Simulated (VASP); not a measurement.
# Li4Mn3SbP4O16 (Pm) in VASP: electric field gradients with PBEsol+U

Aim: the electric field gradients of Li4Mn3SbP4O16 with PBEsol+U.

Everything below comes from runs of VASP 6.6.1. Logs are shortened: lines on timing, memory, paths and dates and some standing lists are left out, and cuts for length are marked.

**1. The cell of the first run**

Symmetry: Pm, No. 6, monoclinic system. Conventional cell: a = 4.799 Å, b = 6.401 Å, c = 10.776 Å, α = 90.00°, β = 91.44°, γ = 90.00°. Within 2.9 Å of Sb (site symmetry m) lie 6 O at 2.21 to 2.87 Å. Mn (site symmetry m) has 6 O at 2.11 to 2.34 Å within 2.8 Å. Mn (site symmetry m) has 6 O at 2.12 to 2.70 Å within 2.8 Å. Mn (site symmetry m) has 6 O at 2.17 to 2.28 Å and 1 P at 2.86 Å within 2.9 Å. P (site symmetry m) has 4 O at 1.53 to 1.57 Å within 2.0 Å. P (site symmetry m) has 4 O at 1.54 to 1.57 Å within 2.0 Å. P (site symmetry m) has 4 O at 1.55 to 1.57 Å within 2.1 Å. Within 2.0 Å of P (site symmetry m) lie 4 O at 1.54 to 1.57 Å.

**2. Electric field gradients, PBEsol+U, collinear spin, ferromagnetic start**

The input, INCAR:

```
PREC = Accurate ; ENCUT = 520
EDIFF = 1E-8 ; ISMEAR = -1
SIGMA = 0.02 ; LREAL = Auto
LASPH = T ; NELM = 150
ALGO = Normal ; ISIF = 2
LWAVE = F ; LCHARG = F
ISPIN = 2 ; MAGMOM = 0 4.2 4.2 4.2 0 0 0 0 0 0 0 0 0 0 0 0 0 0 0 0 0 0 0 0 0 0 0 0
LORBIT = 11 ; LMAXMIX = 4
LDAU = T ; LDAUTYPE = 2
LDAUL = -1 2 -1 -1 -1 ; LDAUU = 0 3 0 0 0
LDAUJ = 0 0 0 0 0 ; LDAUPRINT = 1
GGA = PS ; LEFG = T
NBANDS = 110 ; KPAR = 4
```

The input, KPOINTS:

```
regular mesh
0
Gamma
  4 3 2
```

The input, POSCAR:

```
Li4Mn3SbP4O16
1.0
    4.7994390000      0.0000000000      0.0000000000
    0.0000000000      6.4010830000      0.0000000000
   -0.2715410000      0.0000000000     10.7729350000
Sb Mn P O Li
1 3 4 16 4
Direct
    0.0823621074      0.5000000000      0.7077134250
    0.4680412354      0.5000000000      0.2126536131
    0.5046036415      0.0000000000      0.7987828689
    0.9694206908      0.0000000000      0.2754946812
    0.0880378458      0.0000000000      0.5791568476
    0.3997536925      0.0000000000      0.0960647992
    0.5729605077      0.5000000000      0.9222604403
    0.9292674687      0.5000000000      0.3936123751
    0.2111744484      0.0000000000      0.4478467457
    0.2272510469      0.1855864887      0.6527918406
    0.2272510469      0.8144135113      0.6527918406
    0.2487988816      0.5000000000      0.3898093413
    0.2514139284      0.5000000000      0.9323537431
    0.2741180407      0.1942056175      0.1639286457
    0.2741180407      0.8057943825      0.1639286457
    0.2689901313      0.0000000000      0.9622011186
    0.7171673716      0.5000000000      0.0543176108
    0.6783241852      0.7036280555      0.8581225542
    0.6783241852      0.2963719445      0.8581225542
    0.7201040240      0.0000000000      0.1008876917
    0.7698082815      0.0000000000      0.5810756757
    0.7899732888      0.6953757208      0.3313032064
    0.7899732888      0.3046242792      0.3313032064
    0.8271426704      0.5000000000      0.5310942847
    0.5255491462      0.2430746358      0.4926660840
    0.5255491462      0.7569253642      0.4926660840
    0.9902628289      0.7418494118      0.0085235380
    0.9902628289      0.2581505882      0.0085235380
```

Potentials or basis: VASP PAW PBE potentials, release 64 (Sb, Mn_pv, P, O, Li_sv).

Run with:

```console
$ cat potpaw_PBE.64/Sb/POTCAR potpaw_PBE.64/Mn_pv/POTCAR potpaw_PBE.64/P/POTCAR potpaw_PBE.64/O/POTCAR potpaw_PBE.64/Li_sv/POTCAR > POTCAR
$ mpirun -np 4 vasp_std > vasp.out
```

OUTCAR:

```text
PREC = Accurate
   ENCUT = 520
   EDIFF = 1E-8
   ISMEAR = -1
   LREAL = Auto
   LASPH = T
   NELM = 150
   ISIF = 2
   ISPIN = 2
   LORBIT = 11
   GGA = PS

 ion  position               nearest neighbor table
   1  0.082  0.500  0.708-  10 2.21  11 2.21  24 2.24  13 2.53  19 2.87  18 2.87   7 3.26
   2  0.468  0.500  0.213-  17 2.11  12 2.20  15 2.22  14 2.22  22 2.34  23 2.34   8 2.91
   3  0.505  0.000  0.799-  16 2.12  18 2.16  19 2.16  11 2.36  10 2.36   5 3.06
   4  0.969  0.000  0.275-   9 2.17  20 2.20  22 2.22  23 2.22  15 2.28  14 2.28   6 2.86
   5  0.088  0.000  0.579-  21 1.53   9 1.55  11 1.57  10 1.57   3 3.06
   6  0.400  0.000  0.096-  20 1.54  16 1.56  14 1.57  15 1.57  27 2.72  28 2.72   4 2.86
   7  0.573  0.500  0.922-  13 1.55  18 1.57  19 1.57  17 1.57  27 2.68  28 2.68   1 3.26
   8  0.929  0.500  0.394-  12 1.54  22 1.56  23 1.56  24 1.57  25 2.78  26 2.78   2 2.91
   9  0.211  0.000  0.448-   5 1.55   4 2.17  25 2.21  26 2.21
  10  0.227  0.186  0.653-   5 1.57   1 2.21   3 2.36
  11  0.227  0.814  0.653-   5 1.57   1 2.21   3 2.36
  12  0.249  0.500  0.390-   8 1.54   2 2.20
  13  0.251  0.500  0.932-   7 1.55  27 2.17  28 2.17   1 2.53
  14  0.274  0.194  0.164-   6 1.57  28 2.17   2 2.22   4 2.28
  15  0.274  0.806  0.164-   6 1.57  27 2.17   2 2.22   4 2.28
  16  0.269  0.000  0.962-   6 1.56   3 2.12  27 2.19  28 2.19
  17  0.717  0.500  0.054-   7 1.57  27 2.10  28 2.10   2 2.11
  18  0.678  0.704  0.858-   7 1.57   3 2.16  27 2.19   1 2.87
  19  0.678  0.296  0.858-   7 1.57   3 2.16  28 2.19   1 2.87
  20  0.720  0.000  0.101-   6 1.54   4 2.20
  21  0.770  0.000  0.581-   5 1.53  25 2.16  26 2.16
  22  0.790  0.695  0.331-   8 1.56  26 2.21   4 2.22   2 2.34
  23  0.790  0.305  0.331-   8 1.56  25 2.21   4 2.22   2 2.34
  24  0.827  0.500  0.531-   8 1.57  25 2.22  26 2.22   1 2.24
  25  0.526  0.243  0.493-  21 2.16   9 2.21  23 2.21  24 2.22   8 2.78
  26  0.526  0.757  0.493-  21 2.16   9 2.21  22 2.21  24 2.22   8 2.78
  27  0.990  0.742  0.009-  17 2.10  13 2.17  15 2.17  16 2.19  18 2.19   7 2.68   6 2.72
  28  0.990  0.258  0.009-  17 2.10  13 2.17  14 2.17  16 2.19  19 2.19   7 2.68   6 2.72

  LATTYP: Found a simple monoclinic cell.
 ALAT       =     4.7994390000
 B/A-ratio  =     1.3337148363
 C/A-ratio  =     2.2453367295
 COS(beta)  =    -0.0251978483

  Lattice vectors:

 A1 = (   4.7994390000,   0.0000000000,   0.0000000000)
 A2 = (   0.0000000000,   6.4010830000,   0.0000000000)
 A3 = (  -0.2715410000,   0.0000000000,  10.7729350000)

Analysis of symmetry for initial positions (statically):
=====================================================================
 Subroutine PRICEL returns:
 Original cell was already a primitive cell.

 Routine SETGRP: Setting up the symmetry group for a
 simple monoclinic supercell.

 Subroutine GETGRP returns: Found  2 space group operations
 (whereof  2 operations were pure point group operations)
 out of a pool of  4 trial point group operations.

The static configuration has the point symmetry C_1h.

Analysis of symmetry for dynamics (positions and initial velocities):
=====================================================================
 Subroutine PRICEL returns:
 Original cell was already a primitive cell.

 Routine SETGRP: Setting up the symmetry group for a
 simple monoclinic supercell.

 Subroutine GETGRP returns: Found  2 space group operations
 (whereof  2 operations were pure point group operations)
 out of a pool of  4 trial point group operations.

The dynamic configuration has the point symmetry C_1h.

Analysis of structural, dynamic, and magnetic symmetry:
=====================================================================
 Subroutine PRICEL returns:
 Original cell was already a primitive cell.

 Routine SETGRP: Setting up the symmetry group for a
 simple monoclinic supercell.

 Subroutine GETGRP returns: Found  2 space group operations
 (whereof  2 operations were pure point group operations)
 out of a pool of  4 trial point group operations.

The overall configuration has the point symmetry C_1h.
[... 275 lines left out ...]
  o =  0.9415  v = -0.6363 -0.7714  0.0000  0.0000  0.0000  0.0000  0.0000  0.0000  0.0000  0.0000      0.0000  0.0000  0.0000  0.0000  0.0000  0.0000  0.0000  0.0000  0.0000  0.0000
  o =  0.9655  v = -0.7714  0.6363  0.0000  0.0000  0.0000  0.0000  0.0000  0.0000  0.0000  0.0000      0.0000  0.0000  0.0000  0.0000  0.0000  0.0000  0.0000  0.0000  0.0000  0.0000
  o =  0.9752  v =  0.0000  0.0000 -0.5696 -0.7162 -0.4033  0.0000  0.0000  0.0000  0.0000  0.0000      0.0000  0.0000  0.0000  0.0000  0.0000  0.0000  0.0000  0.0000  0.0000  0.0000

 number of electron     172.0000017 magnetization      14.0002454

 Free energy of the ion-electron system (eV)
  ---------------------------------------------------
  ext. energy  EPLUGINS =         0.00000000
  ---------------------------------------------------
  free energy    TOTEN  =      -202.23472894 eV

  energy without entropy =     -202.23469652  energy(sigma->0) =     -202.23471273

 E-fermi :   5.8802     XC(G=0): -10.1159

 val. band max:        5.7329122611   @ k =   0.0000   0.3333   0.5000
 cond. band min:       6.0054136791   @ k =   0.5000   0.0000   0.0000
 fundamental gap:      0.2725014180
 Fermi energy:         5.8802426296

 spin component 1

 k-point     1 :       0.0000    0.0000    0.0000
  band No.  band energies     occupation
      1     -45.9090      1.00000
      2     -45.7838      1.00000
      3     -45.7292      1.00000
      4     -45.5106      1.00000
      5     -45.4607      1.00000
      6     -45.3967      1.00000
[... 1201 lines left out ...]
     97       8.7995      0.00000
     98       9.1520      0.00000
 Fermi energy:         5.8802426296

 spin component 2

 k-point     1 :       0.0000    0.0000    0.0000
  band No.  band energies     occupation
      1     -40.9846      1.00000
      2     -40.8539      1.00000
      3     -40.8031      1.00000
      4     -40.5907      1.00000
      5     -40.5382      1.00000
      6     -40.4596      1.00000
[... 1201 lines left out ...]
     97       9.6902      0.00000
     98       9.8157      0.00000
 [bands above 98 left out]

------------------------ aborting loop because EDIFF is reached ----------------------------------------

  FORCE on cell =-STRESS in cart. coord.  units (eV):
  Direction    XX          YY          ZZ          XY          YZ          ZX
  --------------------------------------------------------------------------------------
  -------------------------------------------------------------------------------------
  Total       -5.3654203     -6.5717630     -4.8422722      0.0000000      0.0000000     -1.3005703
  in kB      -25.9738515    -31.8137235    -23.4413060      0.0000000      0.0000000     -6.2960249
  external PRESSURE =     -27.0762936 kB  Pullay stress =       0.0000000 kB

 VOLUME and BASIS-vectors are now :
 -----------------------------------------------------------------------------
  energy-cutoff  :      520.00
  volume of cell :      330.96
      direct lattice vectors                 reciprocal lattice vectors
     4.799439000  0.000000000  0.000000000     0.208357685  0.000000000  0.005251833
     0.000000000  6.401083000  0.000000000     0.000000000  0.156223564  0.000000000
    -0.271541000  0.000000000 10.772935000     0.000000000  0.000000000  0.092825214

 POSITION                                       TOTAL-FORCE (eV/Angst)
 -----------------------------------------------------------------------------------
      0.20312      3.20054      7.62415         0.011061      0.000000     -0.018922
      2.18859      3.20054      2.29090         0.026462      0.000000      0.037197
      2.20491      0.00000      8.60524        -0.018264      0.000000     -0.017808
      4.57787      0.00000      2.96789         0.019988      0.000000     -0.038355
      0.26527      0.00000      6.23922         0.005773      0.000000      0.036362
      1.89251      0.00000      1.03490         0.001543      0.000000      0.034105
[... 20 lines left out ...]
      4.75039      4.74864      0.09182         0.001940     -0.000240     -0.000819
      4.75039      1.65244      0.09182         0.001940      0.000240     -0.000819
 -----------------------------------------------------------------------------------
    total drift:                               -0.000330      0.000000      0.008406

  FREE ENERGIE OF THE ION-ELECTRON SYSTEM (eV)
  ---------------------------------------------------
  free  energy   TOTEN  =      -202.2347289404 eV

  energy  without entropy=     -202.2346965201  energy(sigma->0) =     -202.23471273

 Electric field gradients (V/A^2)
---------------------------------------------------------------------
 ion       V_xx      V_yy      V_zz      V_xy      V_xz      V_yz
---------------------------------------------------------------------
   1    -588.548   337.024   251.524    -0.000   281.308    -0.000
   2      24.132    -6.486   -17.647     0.000    33.595     0.000
   3      43.517   -34.106    -9.410     0.000     4.671     0.000
   4      26.612   -11.639   -14.972     0.000   -18.222     0.000
   5     -23.506    24.982    -1.476    -0.000     3.409     0.000
   6     -15.315     9.869     5.446    -0.000    -5.753     0.000
[... 20 lines left out ...]
  27      -0.175     0.040     0.135     0.067     0.201     0.158
  28      -0.175     0.040     0.135    -0.067     0.201    -0.158
---------------------------------------------------------------------

 Electric field gradients after diagonalization (V/A^2)
 (convention: |V_zz| > |V_xx| > |V_yy|)
----------------------------------------------------------------------
 ion       V_xx      V_yy      V_zz     asymmetry (V_yy - V_xx)/ V_zz
----------------------------------------------------------------------
   1     337.024   337.022  -674.046       0.000
   2     -36.317    -6.486    42.803       0.697
   3     -34.106    -9.819    43.926       0.553
   4     -21.827   -11.639    33.467       0.304
   5     -24.022    -0.960    24.982       0.923
   6       9.869     6.933   -16.803       0.175
[... 20 lines left out ...]
  27      -0.274    -0.060     0.333       0.643
  28      -0.274    -0.060     0.333       0.643
----------------------------------------------------------------------

           NMR quadrupolar parameters

 Cq : quadrupolar parameter    Cq=e*Q*V_zz/h
 eta: asymmetry parameters     (V_yy - V_xx)/ V_zz
 Q  : nuclear electric quadrupole moment in mb (millibarn)
----------------------------------------------------------------------
 ion       Cq(MHz)       eta       Q (mb)
----------------------------------------------------------------------
   1      -1.630       0.000       1.000
   2       0.103       0.697       1.000
   3       0.106       0.553       1.000
   4       0.081       0.304       1.000
   5       0.060       0.923       1.000
   6      -0.041       0.175       1.000
[... 20 lines left out ...]
  27       0.001       0.643       1.000
  28       0.001       0.643       1.000
----------------------------------------------------------------------

 total charge

# of ion       s       p       d       tot
------------------------------------------
    1        1.357   0.817   0.064   2.238
    2        0.175   6.149   4.917  11.240
    3        0.165   6.136   4.905  11.206
    4        0.173   6.149   4.918  11.240
    5        0.922   1.517   0.000   2.439
    6        0.916   1.499   0.000   2.415
[... 20 lines left out ...]
   27        2.010   0.044   0.000   2.054
   28        2.010   0.044   0.000   2.054
--------------------------------------------------
tot         38.548  82.329  14.803 135.680

 magnetization (x)

# of ion       s       p       d       tot
------------------------------------------
    1        0.001  -0.341  -0.005  -0.345
    2        0.025   0.024   4.574   4.623
    3        0.025   0.025   4.566   4.616
    4        0.024   0.024   4.574   4.621
    5       -0.003  -0.004   0.000  -0.007
    6        0.003   0.009   0.000   0.012
[... 20 lines left out ...]
   27        0.000   0.000   0.000   0.000
   28        0.000   0.000   0.000   0.000
--------------------------------------------------
tot          0.106  -0.087  13.709  13.729
```

It took 7.9 min on 4 MPI ranks of Intel Xeon Platinum 8259CL at 2.50GHz (Skylake/Cascade Lake), shared host; peak memory 0.86 GiB.

What came out:

```yaml
Free_energy: -202.2347 eV
Largest_force: 0.099 eV/Å
Band_gap_on_the_k_mesh: 0.27 eV, indirect (least direct gap 0.94 eV)
Net_moment: 14.00 μB per cell
Site_moments: Sb -0.34; Mn +4.62; P -0.01, +0.01, +0.00; O +0.02, -0.01, +0.01, +0.00, +0.04, +0.03, -0.00; Li -0.00, +0.00 μB
Valence_electrons_inside_the_program's_atomic_spheres: Sb 2.24; Mn 11.24, 11.21; P 2.44, 2.42, 2.40; O 5.13, 5.12, 5.11, 5.10; Li 2.04, 2.05
```

Forces in eV/Å, atoms in the order of the input:
```
Sb   0.011  0.000 -0.019
Mn   0.026  0.000  0.037
Mn  -0.018  0.000 -0.018
Mn   0.020  0.000 -0.038
P    0.006  0.000  0.036
P    0.002  0.000  0.034
P    0.019  0.000  0.008
P   -0.008  0.000  0.015
O   -0.031  0.000 -0.088
O    0.018  0.054  0.061
O    0.018 -0.054  0.061
O    0.074  0.000 -0.065
O   -0.046  0.000 -0.026
O   -0.004  0.060  0.044
O   -0.004 -0.060  0.044
O    0.024  0.000 -0.089
O   -0.041  0.000  0.088
O   -0.029  0.085 -0.043
O   -0.029 -0.085 -0.043
O    0.060  0.000  0.048
O   -0.057  0.000  0.013
O   -0.013  0.074 -0.055
O   -0.013 -0.074 -0.055
O    0.022  0.000  0.054
Li  -0.004  0.004 -0.002
Li  -0.004 -0.004 -0.002
Li   0.002  0.000 -0.001
Li   0.002  0.000 -0.001
```

Electric field gradients, principal values (V/Å²):
| atom | least | middle | greatest (by size) |
| --- | --- | --- | --- |
| 1 Sb | 337.022 | 337.024 | -674.046 |
| 2 Mn | -6.486 | -36.317 | 42.803 |
| 3 Mn | -9.819 | -34.106 | 43.926 |
| 4 Mn | -11.639 | -21.827 | 33.467 |
| 5 P | -0.960 | -24.022 | 24.982 |
| 6 P | 6.933 | 9.869 | -16.803 |
| 7 P | -0.805 | -8.420 | 9.225 |
| 8 P | 3.079 | 13.622 | -16.701 |
| 9 O | -31.011 | -49.374 | 80.384 |
| 10 O | -21.144 | -53.708 | 74.852 |
| 11 O | -21.144 | -53.708 | 74.852 |
| 12 O | -24.058 | -54.944 | 79.002 |
| 13 O | -18.349 | -55.139 | 73.488 |
| 14 O | -22.940 | -56.735 | 79.675 |
| 15 O | -22.940 | -56.735 | 79.675 |
| 16 O | -28.852 | -56.767 | 85.619 |
| 17 O | -22.673 | -57.236 | 79.909 |
| 18 O | -38.003 | -55.817 | 93.820 |
| 19 O | -38.003 | -55.817 | 93.820 |
| 20 O | -27.288 | -55.595 | 82.883 |
| 21 O | -34.861 | -42.425 | 77.286 |
| 22 O | -28.773 | -52.611 | 81.384 |
| 23 O | -28.773 | -52.611 | 81.384 |
| 24 O | -19.664 | -61.979 | 81.643 |
| 25 Li | 0.002 | 0.383 | -0.385 |
| 26 Li | 0.002 | 0.383 | -0.385 |
| 27 Li | -0.060 | -0.274 | 0.333 |
| 28 Li | -0.060 | -0.274 | 0.333 |

Eigenvalues of the final occupation matrices:
| site | spin | trace | eigenvalues |
| --- | --- | --- | --- |
| site 2 d | 1 | 4.76 | 0.94 0.94 0.94 0.96 0.98 |
| site 2 d | 2 | 0.18 | 0.01 0.02 0.02 0.05 0.08 |
| site 3 d | 1 | 4.75 | 0.94 0.94 0.94 0.96 0.96 |
| site 3 d | 2 | 0.17 | 0.01 0.02 0.03 0.05 0.06 |
| site 4 d | 1 | 4.76 | 0.94 0.94 0.94 0.97 0.98 |
| site 4 d | 2 | 0.18 | 0.01 0.02 0.02 0.05 0.07 |

Caveat: the cutoff is under 1.25 times the usual one of these potentials, so pressure, stress and relaxed cells hold a basis-set (Pulay) error; without QUAD_EFG the Cq values of the log hold for a quadrupole moment of 1 mb, not for the nuclei; the PAW data sets were made with another functional, which shifts forces and pressure a little; spin-orbit coupling is left out, which moves the levels of the heavy elements; only a ferromagnetic start was run, and an antiferromagnetic order may lie lower in energy.
